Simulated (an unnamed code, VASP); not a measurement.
## HfS2: VASP beside the unnamed code

Aim: how closely do two programs agree when they are given the same cell, functional and k mesh? The cell is taken from a series of runs on this material, whose earlier steps may have relaxed or scaled it; both programs get it as it stands.

Program: the unnamed code. Level of theory: plane waves, with VASP 6.6.1 beside it; single point at PBEsol. Results are calculated unless marked as measured.

## Step 1: The structure

It takes space group P-3m1 (No. 164, trigonal). Conventional cell: a = 3.590 Å, b = 3.590 Å, c = 5.925 Å, α = 90.00°, β = 90.00°, γ = 120.00°. Nearest to Hf lie 6 S at 2.53 Å. Nearest to S lie 3 Hf at 2.53 Å. Farther neighbours and most contacts between anions are not listed.

Coordinates:

```cif
data_structure
_symmetry_space_group_name_H-M 'P-3m1'
_symmetry_Int_Tables_number 164
_cell_length_a 3.5900
_cell_length_b 3.5900
_cell_length_c 5.9247
_cell_angle_alpha 90.000
_cell_angle_beta 90.000
_cell_angle_gamma 120.000
_cell_volume 66.13
loop_
_atom_site_label
_atom_site_type_symbol
_atom_site_symmetry_multiplicity
_atom_site_Wyckoff_symbol
_atom_site_fract_x
_atom_site_fract_y
_atom_site_fract_z
_atom_site_occupancy
Hf1 Hf 1 a 0.00000 0.00000 0.00000 1
S1 S 2 d 0.66667 0.33333 0.75597 1
```

## Step 2: VASP: single point, PBEsol

With cell and atoms fixed, the geometry can't cause a difference; cores, projectors, grids and the points listed under the comparison can.

Lines of VASP's logs that name or quote its potential files are left out.

INCAR

```
SYSTEM = HfS2
PREC = Accurate
ENCUT = 400
EDIFF = 1E-06
NELM = 100
ISMEAR = -5
SIGMA = 0.1
LREAL = .FALSE.
ALGO = Normal
GGA = PS
NBANDS = 17
LASPH = .TRUE.
LORBIT = 11
LWAVE = .FALSE.
LCHARG = .FALSE.
KPAR = 2
ISIF = 2
```

POSCAR

```
HfS2
1.0
    3.5899628157      0.0000000000      0.0000000000
   -1.7949814079      3.1089989970      0.0000000000
    0.0000000000      0.0000000000      5.9246702216
Hf S
1 2
Direct
    0.0000000000      0.0000000000      0.0000000000
    0.6666666700      0.3333333300      0.7559749979
    0.3333333300      0.6666666700      0.2440250021
```

KPOINTS

```
Automatic mesh
0
Gamma
11 11 6
0 0 0
```

The projector-augmented-wave data sets are Hf_pv and S (PBE family, release 64).

Started as:

```bash
> mpirun -np 2 vasp_std
```

Numbers of over 12 decimals in the logs are rounded to 6 here.

The log of the run:

```text
[banner, memory and clock lines left out]
running    2 mpi-ranks, on    1 nodes
 distrk:  each k-point on    1 cores,    2 groups
 distr:  one band on    1 cores,    1 groups

 POSCAR found type information on POSCAR HfS
 POSCAR found :  2 types and       3 ions
|                                                                             |
|               ----> ADVICE to this user running VASP <----                  |
|                                                                             |
|     You enforced a specific xc type in the INCAR file but a different       |
|     [... a line on the potential file left out ...]
|     I HOPE YOU KNOW WHAT YOU ARE DOING!                                     |
|                                                                             |

 LDA part: xc-table for (Slater+PW92), standard interpolation
 POSCAR, INCAR and KPOINTS ok, starting setup
 FFT: planning ... GRIDC
 FFT: planning ... GRID_SOFT
 FFT: planning ... GRID
 WAVECAR not read
 entering main loop
       N       E                     dE             d eps       ncg     rms          rms(c)
DAV:   1     0.788985830877E+02    0.78899E+02   -0.96329E+03  2872   0.937E+02
DAV:   2    -0.212113340296E+02   -0.10011E+03   -0.98201E+02  3750   0.220E+02
DAV:   3    -0.256327268741E+02   -0.44214E+01   -0.44082E+01  3882   0.420E+01
DAV:   4    -0.256833941506E+02   -0.50667E-01   -0.50645E-01  3949   0.523E+00
DAV:   5    -0.256844414250E+02   -0.10473E-02   -0.10471E-02  4005   0.685E-01    0.524E+01
DAV:   6    -0.241845541011E+02    0.14999E+01   -0.40902E+00  3333   0.985E+00    0.379E+01
DAV:   7    -0.241291018028E+02    0.55452E-01   -0.16364E+00  3837   0.739E+00    0.320E+00
DAV:   8    -0.240679525566E+02    0.61149E-01   -0.26770E-01  3416   0.301E+00    0.193E+00
DAV:   9    -0.240649472240E+02    0.30053E-02   -0.30043E-02  3799   0.102E+00    0.697E-01
DAV:  10    -0.240650474234E+02   -0.10020E-03   -0.27579E-03  3607   0.286E-01    0.313E-01
DAV:  11    -0.240650950967E+02   -0.47673E-04   -0.20579E-04  3882   0.912E-02    0.270E-01
DAV:  12    -0.240650738770E+02    0.21220E-04   -0.73926E-05  3345   0.471E-02    0.249E-02
DAV:  13    -0.240650757898E+02   -0.19129E-05   -0.62861E-06  3849   0.153E-02    0.638E-03
DAV:  14    -0.240650759120E+02   -0.12215E-06   -0.28184E-07  2123   0.329E-03
   1 F= -.24065076E+02 E0= -.24065076E+02  d E =0.000000E+00
```

Hardware: 2 MPI ranks of Intel Xeon Platinum 8375C at 2.90GHz (Ice Lake), shared host.

Parts of OUTCAR (step 2):

```text
ion  position               nearest neighbor table
   1  0.000  0.000  0.000-   2 2.53   3 2.53   3 2.53   2 2.53   2 2.53   3 2.53
   2  0.667  0.333  0.756-   1 2.53   1 2.53   1 2.53
   3  0.333  0.667  0.244-   1 2.53   1 2.53   1 2.53

  LATTYP: Found a hexagonal cell.
 ALAT       =     3.5899628157
 C/A-ratio  =     1.6503430608

 Subroutine GETGRP returns: Found 12 space group operations
 (whereof 12 operations were pure point group operations)

The static configuration has the point symmetry D_3d.

 Found     84 irreducible k-points:

   k-points           NKPTS =     84   k-points in BZ     NKDIM =     84   number of bands    NBANDS=     17

   dimension x,y,z NGX =    24 NGY =   24 NGZ =   40
   dimension x,y,z NGXF=    48 NGYF=   48 NGZF=   80

   ENCUT  =  400.0 eV  29.40 Ry    5.42 a.u.   5.85  5.85  9.66*2*pi/ulx,y,z

   NELECT =      22.0000    total number of electrons

 k-points in reciprocal lattice and weights: Automatic mesh
   0.00000000  0.00000000  0.00000000       0.001
   0.09090909  0.00000000  0.00000000       0.008
   0.18181818  0.00000000  0.00000000       0.008
   0.27272727 -0.00000000  0.00000000       0.008
   0.36363636  0.00000000  0.00000000       0.008
   0.45454545  0.00000000  0.00000000       0.008
   0.09090909  0.09090909  0.00000000       0.008
   0.18181818  0.09090909  0.00000000       0.017
   0.27272727  0.09090909  0.00000000       0.017
[...]
0.27272727  0.27272727  0.50000000       0.008
   0.36363636  0.27272727  0.50000000       0.008

 average (electrostatic) potential at core
       1 -38.7426       2 -87.2214       3 -87.2214

 E-fermi :   3.3869

 k-point     1 :       0.0000    0.0000    0.0000
  band No.  band energies     occupation
    ...
      7       0.5114      2.00000
      8       0.5114      2.00000
      9       3.2484      2.00000
     10       3.2734      2.00000
     11       3.2734      2.00000
     12       5.2416      0.00000
     13       5.2416      0.00000
     14       5.8023      0.00000
     15       8.7764      0.00000
     16       8.7764      0.00000
    ...

 k-point     2 :       0.0909    0.0000    0.0000
  band No.  band energies     occupation
    ...
      7       0.3745      2.00000
      8       0.5648      2.00000
      9       2.6201      2.00000
     10       3.0136      2.00000
     11       3.2855      2.00000
     12       5.2639      0.00000
     13       5.5498      0.00000
     14       5.9614      0.00000
     15       8.3721      0.00000
     16       8.7572      0.00000
    ...

 k-point     3 :       0.1818    0.0000    0.0000
  band No.  band energies     occupation
    ...
      7       0.1172      2.00000
      8       0.6932      2.00000
      9       1.4027      2.00000
     10       2.5527      2.00000
     11       3.1531      2.00000
     12       5.0494      0.00000
     13       6.1260      0.00000
     14       6.3607      0.00000
     15       8.4234      0.00000
     16       8.8266      0.00000
    ...

  Total       -0.0508050     -0.0508050      0.0220976      0.0000000      0.0000000      0.0000000
  in kB       -1.2309548     -1.2309548      0.5354042      0.0000000      0.0000000      0.0000000
  external PRESSURE =      -0.6421685 kB  Pullay stress =       0.0000000 kB

  energy-cutoff  :      400.00
  volume of cell :       66.13
      direct lattice vectors                 reciprocal lattice vectors
     3.589962816  0.000000000  0.000000000     0.278554417  0.160823468  0.000000000
    -1.794981408  3.108998997  0.000000000     0.000000000  0.321646936  0.000000000
     0.000000000  0.000000000  5.924670222     0.000000000  0.000000000  0.168785766

 POSITION                                       TOTAL-FORCE (eV/Angst)
 -----------------------------------------------------------------------------------
      0.00000      0.00000      0.00000         0.000000      0.000000      0.000000
      1.79498      1.03633      4.47890         0.000000     -0.000000     -0.006689
     -0.00000      2.07267      1.44577        -0.000000      0.000000      0.006689
 -----------------------------------------------------------------------------------
    total drift:                               -0.000000      0.000000      0.000000

  FREE ENERGIE OF THE ION-ELECTRON SYSTEM (eV)
  ---------------------------------------------------
  free  energy   TOTEN  =       -24.0650759120 eV

  energy  without entropy=      -24.0650759120  energy(sigma->0) =      -24.06507591

 total charge
# of ion       s       p       d       tot
------------------------------------------
    1        0.316   6.552   1.487   8.355
    2        1.337   2.409   0.000   3.746
    3        1.337   2.409   0.000   3.746
--------------------------------------------------
tot          2.991  11.370   1.487  15.848

[... 3 further parts left out ...]
```

The gap is read on the k-mesh alone, so it is an upper bound where the band edges lie off the mesh. Harder data sets than Hf_pv exist (the GW ones), and pressures, volumes and forces can shift noticeably with them. The PAW data sets were made with PBE, which is usual practice but a small mismatch for other functionals.

## Step 3: unnamed code: single point, PBEsol

The unnamed code runs on its default PAW (the set named soft_2) files.

The same cell, functional, mesh and smearing now go to the unnamed code, which takes its cutoff from its data sets.

input.yaml

```yaml
crystal:
  lattice:
    - [3.5899628157, 0.0, 0.0]
    - [-1.7949814079, 3.108998997, 0.0]
    - [0.0, 0.0, 5.9246702216]
  atoms:
    - { symbol: Hf, position: [0.0, 0.0, 0.0] }
    - { symbol: S, position: [0.66666667, 0.33333333, 0.7559749979] }
    - { symbol: S, position: [0.33333333, 0.66666667, 0.2440250021] }
hamiltonian:
  xc: pbesol
  pseudopotentials: { kind: paw }
kpoints:
  mp_grid: { grid: [11, 11, 6] }
scf:
  occupations: { method: tetrahedron }
output:
  forces: true
  stress: true
```

Started as:

```bash
> dft run input.yaml --threads 2 --pin off --max-ram 4608MiB --backend cpu --events-out ev --progress --plain --runs-dir out
```

The log of the run:

```text
Warning: output.forces, output.stress, relax.cell or npt_langevin: where a Kohn–Sham band that disperses or a degenerate level is filled in part under the method tetrahedron, the forces or the stress that this run publishes need not agree with its energy (scf.occupations.method in the input reference, under Limitations); prefer a smearing scheme for the forces or the stress
Engine: dft, aarch64-unknown-linux-gnu
Pseudopotentials: kind: paw
Pseudopotential: Hf, paw, valence charge 26, recommended cutoff 420 eV (normal), Hf.paw
Pseudopotential: S, paw, valence charge 6, recommended cutoff 420 eV (normal), S.paw
Functional definition: PBEsol
  exchange = pbesol_x
  correlation = pbesol_c
Crystal: 3 atoms, lattice volume = 66.126 Å³
Basis set: ecut = 420 eV, 1285 PW (Γ), exchange–correlation on 48×48×80 points (8 copies of the dense FFT grid, shifted against one another)
Bands: 23, of which v1, the nominal top of the filled ones, is band 19 counted from 1 (18 counted from 0)
Symmetry: 12 space group operations
Space group: P-3m1 (ITA 164), of the structure as read, at distance tolerance 4.0e-5 Å
k-points: 84 of 726
Non-local potential: Hf, projectors of the file, l = 0: 3, l = 1: 2, l = 2: 2, l = 3: 3
Non-local potential: S, projectors of the file, l = 0: 2, l = 1: 2, l = 2: 2
PAW form: soft (Blöchl's): semilocal exchange-correlation on the pseudo side does not see the compensation charge
PAW frozen core: Hf, regenerated for the run's functional, and the local potential with it (the file was generated under x = pbe(κ = 0.804, μ = 0.219515), c = pbe(β = 0.066725))
PAW frozen core: S, regenerated for the run's functional, and the local potential with it (the file was generated under x = pbe(κ = 0.804, μ = 0.219515), c = pbe(β = 0.066725))
PAW one-centre angular grid: Hf, 590 points (default); XC on 64 Gauss nodes
PAW one-centre angular grid: S, 110 points (default); XC on 64 Gauss nodes
Initial density: superposition of atomic densities (neutral atoms: chi_scale 0, normalization atom), corrected by the library's trained network
Initial wavefunctions: pseudopotential atomic-orbital guess
Functional: x = pbesol(κ = 0.804, μ = 0.123457), c = pbesol(β = 0.046)
SCF iter   1: F=—  HF=-17372.582132 eV  |F-HF|=—  |Δ(HF+E_count)|=         —  Δρ=5.49e-3  dr2=3.94e-2  ethr=1.77e-3  ⟨swp⟩=6.0  Hψ=8332  notcnv=0
preconditioner: auto → Resta (q_TF=auto, 2.488 Å⁻¹)  ε∞=5.6  [insulator: Δε(μ)=0.843 eV  Ē_g=11.677 eV  n_scr=22 (ndim 8)  ℏωp=25.0 eV  f_vac=0.071  ε∞_Penn≈5.6]
SCF iter   2: F=—  HF=-17372.574082 eV  |F-HF|=—  |Δ(HF+E_count)|=   8.05e-3  Δρ=1.74e-3  dr2=2.29e-3  ethr=1.04e-4  ⟨swp⟩=2.0  Hψ=3260  notcnv=0
SCF iter   3: F=—  HF=-17372.573971 eV  |F-HF|=—  |Δ(HF+E_count)|=   1.11e-4  Δρ=6.97e-4  dr2=3.24e-4  ethr=6.02e-6  ⟨swp⟩=2.0  Hψ=3522  notcnv=0
SCF iter   4: F=—  HF=-17372.574013 eV  |F-HF|=—  |Δ(HF+E_count)|=   4.17e-5  Δρ=3.52e-4  dr2=1.18e-4  ethr=8.52e-7  ⟨swp⟩=2.0  Hψ=3834  notcnv=0
SCF iter   5: F=—  HF=-17372.574038 eV  |F-HF|=—  |Δ(HF+E_count)|=   2.58e-5  Δρ=9.68e-5  dr2=5.67e-6  ethr=3.11e-7  ⟨swp⟩=2.0  Hψ=3496  notcnv=0
SCF iter   6: F=—  HF=-17372.574053 eV  |F-HF|=—  |Δ(HF+E_count)|=   1.51e-5  Δρ=2.86e-5  dr2=8.33e-7  ethr=1.49e-8  ⟨swp⟩=2.6  Hψ=3921  notcnv=0
SCF iter   7: F=-17372.574054 eV  HF=-17372.574054 eV  |F-HF|=4.40e-8  |Δ(HF+E_count)|=   6.68e-7  Δρ=7.30e-6  dr2=4.26e-8  ethr=2.63e-10  ⟨swp⟩=3.1  Hψ=9064  notcnv=0
SCF 1 converged in 7 iterations: F = -17372.574054 eV  dr2 = 4.26e-8
  greatest PAW one-centre occupation: 0.998 electrons in one spin orbital (limit 2), on the Hf atom at site 0 (counted from 0), in its partial waves of l = 3
SCF converged after 7 iterations
Stability not checked: this state was not tested for a lower state beside it, because cold or Methfessel-Paxton smearing, or corrected tetrahedra, fill the levels in a way that the test cannot read (fill_not_monotonic; see scf.lower_state_search)
Free energy (F): -17372.574054 eV
Harris-Foulkes:  -17372.574054 eV  (|F-HF|=4.40e-8)
Internal energy: -17372.574054 eV  (E = F + TS)
E sigma→0 (E₀):  -17372.574054 eV
Fermi energy:    9.122605 eV
--- Per-component energies (eV) ---
  E_band       = -204.077283
  E_kinetic    = 635.313653
  E_local      = -8255.525437  (includes V_loc(G=0)·N_el)
  E_nonlocal   = -1180.736549
  E_hartree    = 3813.035893
  E_xc         = -489.870401
  E_vxc        = -440.584565  (∫ρ·V_xc dr)
  E_paw        = -7974.996905  (= ΣΔE_a)
  E_vpaw       = 1411.374871  (= ΣTr[D̂ρ^β])
  E_aug_tail   = 0.000002  (compensation charges beyond the density's cutoff)
  E_ewald      = -3921.169299
  E_core_change = 1.374990  (= ΣΔE_core)
  E_smearing   = -0.000000  (= −TS)
  E_closure    = -0.000000  (closes the sum)
  Σ components = -17372.574054   (vs F -17372.574054, Δ=0.00e0)
--- Forces (eV/Å), atoms counted from 1 ---
  atom   1  Hf     0.00000000    -0.00000000     0.00000000
  atom   2  S      0.00000000    -0.00000000    -0.05711591
  atom   3  S     -0.00000000     0.00000000     0.05711591
  max |Σ_I F_I| component: 9.25e-18 eV/Å
--- Stress (GPa, compression-positive) ---
        0.353014       0.000000       0.000000
        0.000000       0.353014      -0.000000
        0.000000      -0.000000       0.449005
  P = ⅓ Tr σ = 0.3850 GPa (3.850 kbar)
--- Band table (eV; the first three rows and the last of 84) ---
  k-point 0: bands = [... 15 lower, 6.3133, 9.0881, 9.1082, 9.1082, 11.0484, 11.0484, 11.6177, 14.5722]
  k-point 1: bands = [... 15 lower, 6.3222, 8.6277, 9.0763, 9.0763, 11.0383, 11.0383, 11.7664, 14.6701]
  k-point 2: bands = [... 15 lower, 6.3404, 7.7440, 9.0135, 9.0135, 11.0178, 11.0178, 11.9242, 14.8792]
  k-point 83: bands = [... 15 lower, 5.7263, 6.7805, 7.1784, 7.4101, 11.6477, 12.4704, 12.6557, 14.9920]
```

It took 3.8 s on 2 threads of Arm Neoverse V2, shared host; peak memory 0.39 GiB.

The run ends at a pressure of 0.39 GPa, with forces up to 0.057 eV/Å.

## Step 4: Differences

Known differences besides the PAW data sets themselves: the data sets hold 38 valence electrons in the unnamed code (default PAW (the set named soft_2) files) and 22 in VASP; the cutoff is 420 eV in the unnamed code and 400 eV in VASP; the unnamed code makes its cores anew for this functional, VASP keeps those of its PBE data sets. Total energies have different zeros and are not compared.

Both answers:

| quantity | unnamed code | VASP | difference |
| --- | --- | --- | --- |
| pressure (GPa) | 0.39 | -0.06 | +0.45 |
| gap on the k mesh (eV) | 0.939 | 0.964 | -0.025 |

At this near-relaxed geometry the largest component of a force difference is 50 meV/Å.

## Step 5: Further runs

The difference is large enough to ask for its cause, so further runs change the set-up of one program at a time, as the table lists.

| run | r.m.s. force difference (meV/Å) |
| --- | --- |
| as above | 24 |
| VASP with the data sets Hf_sv_GW and S_GW and a cutoff of 520 eV | 3.8 |
| VASP with the data sets Hf_pv and S_h and a cutoff of 650 eV | 23 |

## Step 6: What came out

```json
{
 "r.m.s. force difference (single point, PBEsol)": "24 meV/Å"
}
```

What this shows: The r.m.s. force difference is 24 meV/Å (single point, PBEsol), beyond the 12 meV/Å picked in this series as the mark of a large difference. For single point, PBEsol: with VASP with the data sets Hf_sv_GW and S_GW and a cutoff of 520 eV the r.m.s. force difference shrinks in size, from 24 to 3.8 meV/Å. Differences of this kind measure data sets and numerical settings, not the functional's error against experiment.

[Lines on the potential files, build, host, timing and source positions are cut from VASP's logs without a mark.]

[Logs are printed without paths, hosts, clocks, repeated set-up lines and the standing remarks that a program may print on its own settings, such as how far it seeks lower states.]

[Hosts, paths, dates, database ids (printed as entryN), source tags and the programs' standing remarks are cut or masked in the printed files.]
